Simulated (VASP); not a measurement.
# Ta: structure and properties in VASP, part 2 of 5

How well does PBEsol reproduce what experiment finds for Ta? The cell is relaxed first, and properties follow on it. The start is a cell from a database of measured crystal structures.

VASP 6.6.1; PBEsol; plane waves and PAW (Ta_pv).

Still holding for the runs below: This run has no spin polarisation. Its electron count is odd, so without a moment it is a metal by construction. The k-mesh is coarse for a metal.

So far. Step 3 (Full relaxation (PBEsol)): It ends with forces that vanish by symmetry and a pressure of -0.04 GPa. The volume lies -2.0 % from that of the database's start, which holds the thermal and zero-point expansion of its experiment.

## 4. Second relaxation

A relaxation keeps the plane waves of the cell it began with, so it is repeated from the new cell, on a basis made for it. The mesh changes with the cell too.

Input file INCAR:

```
SYSTEM = Ta
PREC = Accurate
ENCUT = 400
EDIFF = 1E-06
NELM = 100
ISMEAR = 1
SIGMA = 0.2
LREAL = .FALSE.
ALGO = Normal
GGA = PS
NBANDS = 11
LASPH = .TRUE.
LORBIT = 11
LWAVE = .FALSE.
LCHARG = .FALSE.
KPAR = 2
IBRION = 2
NSW = 60
ISIF = 3
EDIFFG = -0.01
```

Input file POSCAR:

```
Ta
1.0
   -1.6403092436      1.6403092436      1.6403092436
    1.6403092436     -1.6403092436      1.6403092436
    1.6403092436      1.6403092436     -1.6403092436
Ta
1
Direct
    0.0000000000      0.0000000000      0.0000000000
```

Input file KPOINTS:

```
Automatic mesh
0
Gamma
10 10 10
0 0 0
```

The projector-augmented-wave data sets are Ta_pv (PBE family, release 64).

Command:

```console
mpirun -np 2 vasp_std
```

Output:

```text
[banner, memory and clock lines left out]
running    2 mpi-ranks, on    1 nodes
 distrk:  each k-point on    1 cores,    2 groups
 distr:  one band on    1 cores,    1 groups

 POSCAR found type information on POSCAR Ta
 POSCAR found :  1 types and       1 ions
 [... a notice as in an earlier step ...]

 LDA part: xc-table for (Slater+PW92), standard interpolation
 POSCAR, INCAR and KPOINTS ok, starting setup
 FFT: planning ... GRIDC
 FFT: planning ... GRID_SOFT
 FFT: planning ... GRID
 WAVECAR not read
 entering main loop
       N       E                     dE             d eps       ncg     rms          rms(c)
DAV:   1     0.483131094591E+02    0.48313E+02   -0.53733E+03  1034   0.786E+02
DAV:   2    -0.122879578008E+02   -0.60601E+02   -0.59306E+02  1169   0.221E+02
DAV:   3    -0.130566794251E+02   -0.76872E+00   -0.76556E+00  1263   0.246E+01
DAV:   4    -0.130591631177E+02   -0.24837E-02   -0.24836E-02  1154   0.152E+00
DAV:   5    -0.130591748484E+02   -0.11731E-04   -0.11730E-04  1217   0.943E-02    0.143E+01
DAV:   6    -0.126682409167E+02    0.39093E+00   -0.33249E-01  1160   0.637E+00    0.695E+00
DAV:   7    -0.125439345472E+02    0.12431E+00   -0.29171E-01  1163   0.559E+00    0.350E-01
DAV:   8    -0.125424818167E+02    0.14527E-02   -0.90379E-03  1227   0.765E-01    0.142E-01
DAV:   9    -0.125424512376E+02    0.30579E-04   -0.71012E-05  1205   0.767E-02    0.214E-02
DAV:  10    -0.125424485171E+02    0.27206E-05   -0.51755E-06  1184   0.249E-02    0.601E-03
DAV:  11    -0.125424487119E+02   -0.19476E-06   -0.59926E-07   628   0.906E-03
   1 F= -.12542449E+02 E0= -.12543363E+02  d E =-.125424E+02
 curvature:   0.00 expect dE= 0.000E+00 dE for cont linesearch  0.000E+00
 trial: gam= 0.00000 g(F)=  0.276E-62 g(S)=  0.798E-02 ort = 0.000E+00 (trialstep = 0.100E+01)
 search vector abs. value=  0.798E-02
 bond charge predicted
       N       E                     dE             d eps       ncg     rms          rms(c)
DAV:   1    -0.126086053767E+02   -0.66157E-01   -0.21952E+00  1076   0.188E+01    0.238E+00
DAV:   2    -0.125493012985E+02    0.59304E-01   -0.72793E-02  1082   0.296E+00    0.795E-01
DAV:   3    -0.125365404816E+02    0.12761E-01   -0.34280E-02  1133   0.201E+00    0.289E-01
DAV:   4    -0.125367001130E+02   -0.15963E-03   -0.49099E-04  1310   0.223E-01    0.342E-02
DAV:   5    -0.125367038143E+02   -0.37013E-05   -0.13639E-05  1174   0.381E-02    0.171E-02
DAV:   6    -0.125367029015E+02    0.91275E-06   -0.29862E-07   711   0.598E-03
   2 F= -.12536703E+02 E0= -.12538137E+02  d E =0.574581E-02
 trial-energy change:    0.005746  1 .order    0.005632   -0.007982    0.019246
 step:   0.2880(harm=  0.2932)  dis= 0.00000  next Energy=   -12.543596 (dE=-0.115E-02)
 bond charge predicted
       N       E                     dE             d eps       ncg     rms          rms(c)
DAV:   1    -0.125798977052E+02   -0.43194E-01   -0.10755E+00  1079   0.130E+01    0.171E+00
DAV:   2    -0.125501804042E+02    0.29717E-01   -0.34310E-02  1085   0.211E+00    0.572E-01
DAV:   3    -0.125434755508E+02    0.67049E-02   -0.17603E-02  1142   0.148E+00    0.225E-01
DAV:   4    -0.125435773983E+02   -0.10185E-03   -0.23551E-04  1282   0.154E-01    0.214E-02
DAV:   5    -0.125435795204E+02   -0.21221E-05   -0.14493E-05  1187   0.415E-02    0.111E-02
DAV:   6    -0.125435804300E+02   -0.90958E-06   -0.24781E-07   676   0.597E-03
   3 F= -.12543580E+02 E0= -.12544646E+02  d E =-.113172E-02
 curvature:  -0.15 expect dE=-0.607E-07 dE for cont linesearch -0.607E-07
 trial: gam= 0.00000 g(F)=  0.704E-63 g(S)=  0.414E-06 ort =-0.575E-04 (trialstep = 0.858E+00)
 search vector abs. value=  0.414E-06
 reached required accuracy - stopping structural energy minimisation
```

It took 5.4 s on 2 MPI ranks of Intel Xeon 6975P-C (Granite Rapids), shared host; peak memory 0.25 GiB; 8.2 s of CPU time.

Parts of OUTCAR (step 4):

```text
  LATTYP: Found a body centered cubic cell.
 ALAT       =     3.2806184872

The static configuration has the point symmetry O_h .

 Found     47 irreducible k-points:

   k-points           NKPTS =     47   k-points in BZ     NKDIM =     47   number of bands    NBANDS=     11

   ENCUT  =  400.0 eV  29.40 Ry    5.42 a.u.   4.63  4.63  4.63*2*pi/ulx,y,z

   NELECT =      11.0000    total number of electrons

 E-fermi :   5.4064

 k-point     1 :       0.0000    0.0000    0.0000
  band No.  band energies     occupation
      1     -27.6131      2.00000
      2     -27.6131      2.00000
      3     -27.6131      2.00000
      4      -2.5630      2.00000
      5       6.1057     -0.00001
      6       6.1057     -0.00001
      7       6.1057     -0.00001
      8       9.4171      0.00000
      9       9.4171      0.00000
    ...

 k-point     2 :       0.1000    0.0000    0.0000
  band No.  band energies     occupation
      1     -27.7396      2.00000
      2     -27.6520      2.00000
      3     -27.6139      2.00000
      4      -2.1166      2.00000
      5       5.8228     -0.01216
      6       6.0045     -0.00020
      7       6.5484     -0.00000
      8       9.0121     -0.00000
      9       9.4220      0.00000
    ...

  Total       -0.0016920     -0.0016920     -0.0016920      0.0000000     -0.0000000      0.0000000
  in kB       -0.1520643     -0.1520643     -0.1520643      0.0000000     -0.0000000      0.0000000
  external PRESSURE =      -0.1520643 kB  Pullay stress =       0.0000000 kB

  energy-cutoff  :      400.00
  volume of cell :       17.83
      direct lattice vectors                 reciprocal lattice vectors
    -1.645661773  1.645661773  1.645661773     0.000000000  0.303829139  0.303829139
     1.645661773 -1.645661773  1.645661773     0.303829139  0.000000000  0.303829139
     1.645661773  1.645661773 -1.645661773     0.303829139  0.303829139  0.000000000

 POSITION                                       TOTAL-FORCE (eV/Angst)
 -----------------------------------------------------------------------------------
      0.00000      0.00000      0.00000        -0.000000      0.000000      0.000000
 -----------------------------------------------------------------------------------
    total drift:                                0.000000      0.000000      0.000000

  FREE ENERGIE OF THE ION-ELECTRON SYSTEM (eV)
  ---------------------------------------------------
  free  energy   TOTEN  =       -12.5435804300 eV

  energy  without entropy=      -12.5467761849  energy(sigma->0) =      -12.54464568

 total charge
# of ion       s       p       d       tot
------------------------------------------
    1        0.374   6.184   2.386   8.944

[... 4 parts as in an earlier step ...]

[... 6 further parts left out ...]
```

CONTCAR:

```
Ta
   1.00000000000000
    -1.6456617725736957    1.6456617725736957    1.6456617725736957
     1.6456617725736957   -1.6456617725736957    1.6456617725736957
     1.6456617725736957    1.6456617725736957   -1.6456617725736957
  Ta
     1
Direct
     0.0000000000000000    0.0000000000000000    0.0000000000000000
```

Relaxation path:

| step | energy less that of the first step (eV) | largest force (eV/Å) | pressure (GPa) | volume (Å³) |
| --- | --- | --- | --- | --- |
| 1 | 0.0000 | 0.0000 | 2.13 | 17.65 |
| 2 | 0.0057 | 0.0000 | -4.97 | 18.26 |
| 3 | -0.0011 | 0.0000 | -0.02 | 17.83 |

| conventional cell, symmetrised | before | after | change |
| --- | --- | --- | --- |
| a (Å) | 3.281 | 3.291 | +0.3 % |
| b (Å) | 3.281 | 3.291 | +0.3 % |
| c (Å) | 3.281 | 3.291 | +0.3 % |
| volume (Å³/atom) | 17.65 | 17.83 | +1.0 % |

The relaxed structure:

```xyz
1
Lattice="-1.6457 1.6457 1.6457 1.6457 -1.6457 1.6457 1.6457 1.6457 -1.6457" Properties=species:S:1:pos:R:3 pbc="T T T"
Ta    0.0000    0.0000    0.0000
```

This step gave:

| Quantity | Value |
| --- | --- |
| irreducible k-points | 47 |
| free energy (TOTEN) | -12.54 eV |
| energy at zero smearing | -12.54 eV |
| Fermi energy | 5.406 eV |
| pressure | -0.01521 GPa |

It ends with forces that vanish by symmetry and a pressure of -0.02 GPa.

## 5. Single point with fields (PBEsol)

The relaxed cell gets a fresh self-consistent run, on a basis set for its own volume, to fix the density and to check the remaining stress.

Edit INCAR of step 4 so:

```diff
@@ -14,7 +14,5 @@
 LWAVE = .FALSE.
-LCHARG = .FALSE.
-KPAR = 2
-IBRION = 2
-NSW = 60
-ISIF = 3
-EDIFFG = -0.01
+LCHARG = .TRUE.
+ISIF = 2
+LELF = .TRUE.
+LVHAR = .TRUE.
```

Input file POSCAR:

```
Ta
1.0
   -1.6456617726      1.6456617726      1.6456617726
    1.6456617726     -1.6456617726      1.6456617726
    1.6456617726      1.6456617726     -1.6456617726
Ta
1
Direct
    0.0000000000      0.0000000000      0.0000000000
```

Input file KPOINTS:

```
Automatic mesh
0
Gamma
9 9 9
0 0 0
```

Command:

```console
mpirun -np 2 vasp_std
```

Output:

```text
[banner, memory and clock lines left out]
running    2 mpi-ranks, on    1 nodes
 distrk:  each k-point on    2 cores,    1 groups
 distr:  one band on    1 cores,    2 groups

 POSCAR found type information on POSCAR Ta
 POSCAR found :  1 types and       1 ions
 [... a notice as in an earlier step ...]

 LDA part: xc-table for (Slater+PW92), standard interpolation
|                                                                             |
|           W    W    AA    RRRRR   N    N  II  N    N   GGGG   !!!           |
|           W    W   A  A   R    R  NN   N  II  NN   N  G    G  !!!           |
|           W    W  A    A  R    R  N N  N  II  N N  N  G       !!!           |
|           W WW W  AAAAAA  RRRRR   N  N N  II  N  N N  G  GGG   !            |
|           WW  WW  A    A  R   R   N   NN  II  N   NN  G    G                |
|           W    W  A    A  R    R  N    N  II  N    N   GGGG   !!!           |
|                                                                             |
|     The number of bands has been changed from the values supplied in        |
|     The orbitals not found in the WAVECAR file will be initialized with     |
|     random numbers, which is usually adequate. For correlated               |
|     calculations, however, you should redo the groundstate calculation.     |
|     I found NBANDS = 11. Now, NBANDS = 12.                                  |
|                                                                             |

 POSCAR, INCAR and KPOINTS ok, starting setup
 FFT: planning ... GRIDC
 FFT: planning ... GRID_SOFT
 FFT: planning ... GRID
 WAVECAR not read
 entering main loop
       N       E                     dE             d eps       ncg     rms          rms(c)
DAV:   1     0.493680415136E+02    0.49368E+02   -0.53863E+03   840   0.724E+02
DAV:   2    -0.122352060794E+02   -0.61603E+02   -0.60091E+02   912   0.212E+02
DAV:   3    -0.130448960765E+02   -0.80969E+00   -0.80221E+00  1008   0.240E+01
DAV:   4    -0.130469021282E+02   -0.20061E-02   -0.20058E-02   908   0.132E+00
DAV:   5    -0.130469074166E+02   -0.52884E-05   -0.52874E-05  1020   0.656E-02    0.140E+01
DAV:   6    -0.126462762679E+02    0.40063E+00   -0.30861E-01   964   0.594E+00    0.682E+00
DAV:   7    -0.125345652649E+02    0.11171E+00   -0.26486E-01   952   0.501E+00    0.442E-01
DAV:   8    -0.125331761334E+02    0.13891E-02   -0.10214E-02   928   0.923E-01    0.260E-01
DAV:   9    -0.125330172206E+02    0.15891E-03   -0.41942E-04   952   0.211E-01    0.234E-02
DAV:  10    -0.125330141181E+02    0.31025E-05   -0.42905E-06   964   0.210E-02    0.302E-03
DAV:  11    -0.125330141377E+02   -0.19646E-07   -0.12344E-07   560   0.359E-03
   1 F= -.12533014E+02 E0= -.12530301E+02  d E =-.814073E-02
```

It took 3 s on 2 MPI ranks; peak memory 0.2 GiB; 4.1 s of CPU time.

OUTCAR, selected parts (step 5):

```text
  LATTYP: Found a body centered cubic cell.
 ALAT       =     3.2913235452

The static configuration has the point symmetry O_h .

 Found     35 irreducible k-points:

   k-points           NKPTS =     35   k-points in BZ     NKDIM =     35   number of bands    NBANDS=     12

   ENCUT  =  400.0 eV  29.40 Ry    5.42 a.u.   4.65  4.65  4.65*2*pi/ulx,y,z

   NELECT =      11.0000    total number of electrons

 E-fermi :   5.4637

 k-point     1 :       0.0000    0.0000    0.0000
  band No.  band energies     occupation
      1     -27.5688      2.00000
      2     -27.5688      2.00000
      3     -27.5688      2.00000
      4      -2.5657      2.00000
      5       6.1295     -0.00003
      6       6.1295     -0.00003
      7       6.1295     -0.00003
      8       9.4356     -0.00000
      9       9.4356     -0.00000
    ...

 k-point     2 :       0.1111    0.0000    0.0000
  band No.  band energies     occupation
      1     -27.7239      2.00000
      2     -27.6165      2.00000
      3     -27.5698      2.00000
      4      -2.0179      2.00000
      5       5.7845     -0.04575
      6       5.9956     -0.00110
      7       6.6755     -0.00000
      8       8.9659     -0.00000
      9       9.4434     -0.00000
    ...

  Total       -0.2096414     -0.2096414     -0.2096414      0.0000000      0.0000000      0.0000000
  in kB      -18.8410880    -18.8410880    -18.8410880      0.0000000      0.0000000      0.0000000
  external PRESSURE =     -18.8410880 kB  Pullay stress =       0.0000000 kB

 POSITION                                       TOTAL-FORCE (eV/Angst)
 -----------------------------------------------------------------------------------
      0.00000      0.00000      0.00000         0.000000      0.000000      0.000000
 -----------------------------------------------------------------------------------
    total drift:                                0.000000      0.000000      0.000000

  FREE ENERGIE OF THE ION-ELECTRON SYSTEM (eV)
  ---------------------------------------------------
  free  energy   TOTEN  =       -12.5330141377 eV

  energy  without entropy=      -12.5248734096  energy(sigma->0) =      -12.53030056

 total charge
# of ion       s       p       d       tot
------------------------------------------
    1        0.369   6.170   2.419   8.959

[... 4 parts as in an earlier step ...]

[... 6 further parts left out ...]
```

This step gave:

* SCF cycles: 11
* bands: 12
* irreducible k-points: 35
* free energy (TOTEN): -12.53 eV
* energy at zero smearing: -12.53 eV
* Fermi energy: 5.464 eV
* pressure: -1.884 GPa

Valence electrons inside each PAW sphere by angular momentum. Sphere charges, by row:

| atom | s (e) | p (e) | d (e) | tot (e) |
| --- | --- | --- | --- | --- |
| Ta1 | 0.369 | 6.17 | 2.419 | 8.959 |

Electrostatic potential energy in the ac plane of the conventional cell at fractional y = 0.000, with atoms of Ta within 0.2 Å of it. With pseudopotentials it is smooth inside the atoms' cores, unlike the true potential.

Ten even steps from '_' (-23 eV) to '@' (2 eV), each cell a mean:
```
____..--++##@@@@@@**==::..__
__..::--++%%@@@@@@##++--::..
::::--++##%%@@@@@@%%**==--::
====++**%%@@@@@@@@@@%%**++==
****##%%@@@@@@@@@@@@@@%%##**
%%@@@@@@@@@@@@@@@@@@@@@@@@@@
@@@@@@@@@@@@@@@@@@@@@@@@@@@@
@@@@@@@@@@@@@@@@@@@@@@@@@@@@
####%%@@@@@@@@@@@@@@@@%%%%##
==++**##%%@@@@@@@@@@%%##++++
----==++##@@@@@@@@%%**++----
....::==**%%@@@@@@##++--::..
____..--++##@@@@@@**==::..__
____..--==##@@@@%%**==::____
```
Columns run along a (3.3 Å; values clipped at the 3rd and 97th percentile), rows up along c (3.3 Å), edges of the conventional cell, whose origin can differ from the input's. Atoms in or near the plane, at fractional coordinates: Ta at (0.00, 0.00).

Valence density in the ac plane of the conventional cell at fractional y = 0.000, with atoms of Ta within 0.2 Å of it. It is the smooth field of the valence electrons, not physical close to the nuclei.

Ten even steps from '0' (0.2 e/Å³) to '9' (4.3 e/Å³), each cell a mean:
```
98620000001378
76420000000257
43200000000123
11000000000001
00000000000000
00000000000000
00000000000000
00000000000000
00000000000000
00000000000000
32100000000022
65310000000246
98520000001368
99630000001479
```
Columns run along a (3.3 Å), rows up along c (3.3 Å), edges of the conventional cell, whose origin can differ from the input's. Atoms in or near the plane, at fractional coordinates: Ta at (0.00, 0.00).

ELF in the ac plane of the conventional cell at fractional y = 0.000, with atoms of Ta within 0.2 Å of it. It is the smooth field of the valence electrons, not physical close to the nuclei.

Values, 14 rows by 14 columns, each cell a mean:
```
0.03 0.11 0.30 0.37 0.26 0.22 0.33 0.40 0.30 0.20 0.30 0.37 0.24 0.08
0.18 0.27 0.39 0.38 0.26 0.26 0.39 0.46 0.36 0.24 0.29 0.40 0.37 0.24
0.35 0.38 0.40 0.32 0.27 0.35 0.47 0.51 0.45 0.31 0.27 0.35 0.40 0.37
0.29 0.30 0.28 0.27 0.33 0.43 0.50 0.52 0.49 0.40 0.30 0.27 0.29 0.30
0.20 0.22 0.26 0.33 0.42 0.47 0.49 0.49 0.49 0.46 0.40 0.31 0.24 0.20
0.27 0.31 0.39 0.46 0.49 0.48 0.45 0.43 0.46 0.49 0.49 0.45 0.36 0.30
0.38 0.42 0.48 0.52 0.51 0.47 0.42 0.40 0.43 0.49 0.52 0.51 0.46 0.40
0.31 0.34 0.42 0.48 0.50 0.48 0.44 0.42 0.45 0.49 0.50 0.47 0.39 0.33
0.19 0.22 0.29 0.38 0.45 0.48 0.48 0.47 0.48 0.47 0.43 0.35 0.26 0.22
0.26 0.26 0.25 0.27 0.35 0.45 0.50 0.51 0.49 0.42 0.33 0.27 0.26 0.26
0.36 0.38 0.37 0.30 0.27 0.38 0.48 0.52 0.46 0.33 0.27 0.32 0.38 0.37
0.25 0.33 0.42 0.37 0.25 0.29 0.42 0.48 0.39 0.26 0.28 0.40 0.39 0.30
0.06 0.14 0.33 0.38 0.26 0.22 0.34 0.42 0.31 0.22 0.30 0.38 0.27 0.11
0.01 0.06 0.25 0.36 0.26 0.19 0.31 0.38 0.27 0.20 0.29 0.35 0.18 0.03
```
Columns run along a (3.3 Å), rows up along c (3.3 Å), edges of the conventional cell, whose origin can differ from the input's. Atoms in or near the plane, at fractional coordinates: Ta at (0.00, 0.00).

In this run the pressure is -1.88 GPa, with stress components up to 1.88 GPa and forces up to 0.000 eV/Å, so either the cell is not fully relaxed at these settings or the loop stopped before the stress settled.

(Continued in part 3 of 5.)

[Lines on the potential files, build, host, timing and source positions are cut from VASP's logs without a mark.]

[Logs are printed without paths, hosts, clocks, repeated set-up lines and the standing remarks that a program may print on its own settings, such as how far it seeks lower states.]

[Hosts, paths, dates, database ids (printed as entryN), source tags and the programs' standing remarks are cut or masked in the printed files.]

[A measured line is paired with the nearest computed mode of its activity, which favours agreement.]

[In band tables of VASP the shares of atoms and orbitals are scaled to a sum of 1 inside the atoms' spheres.]
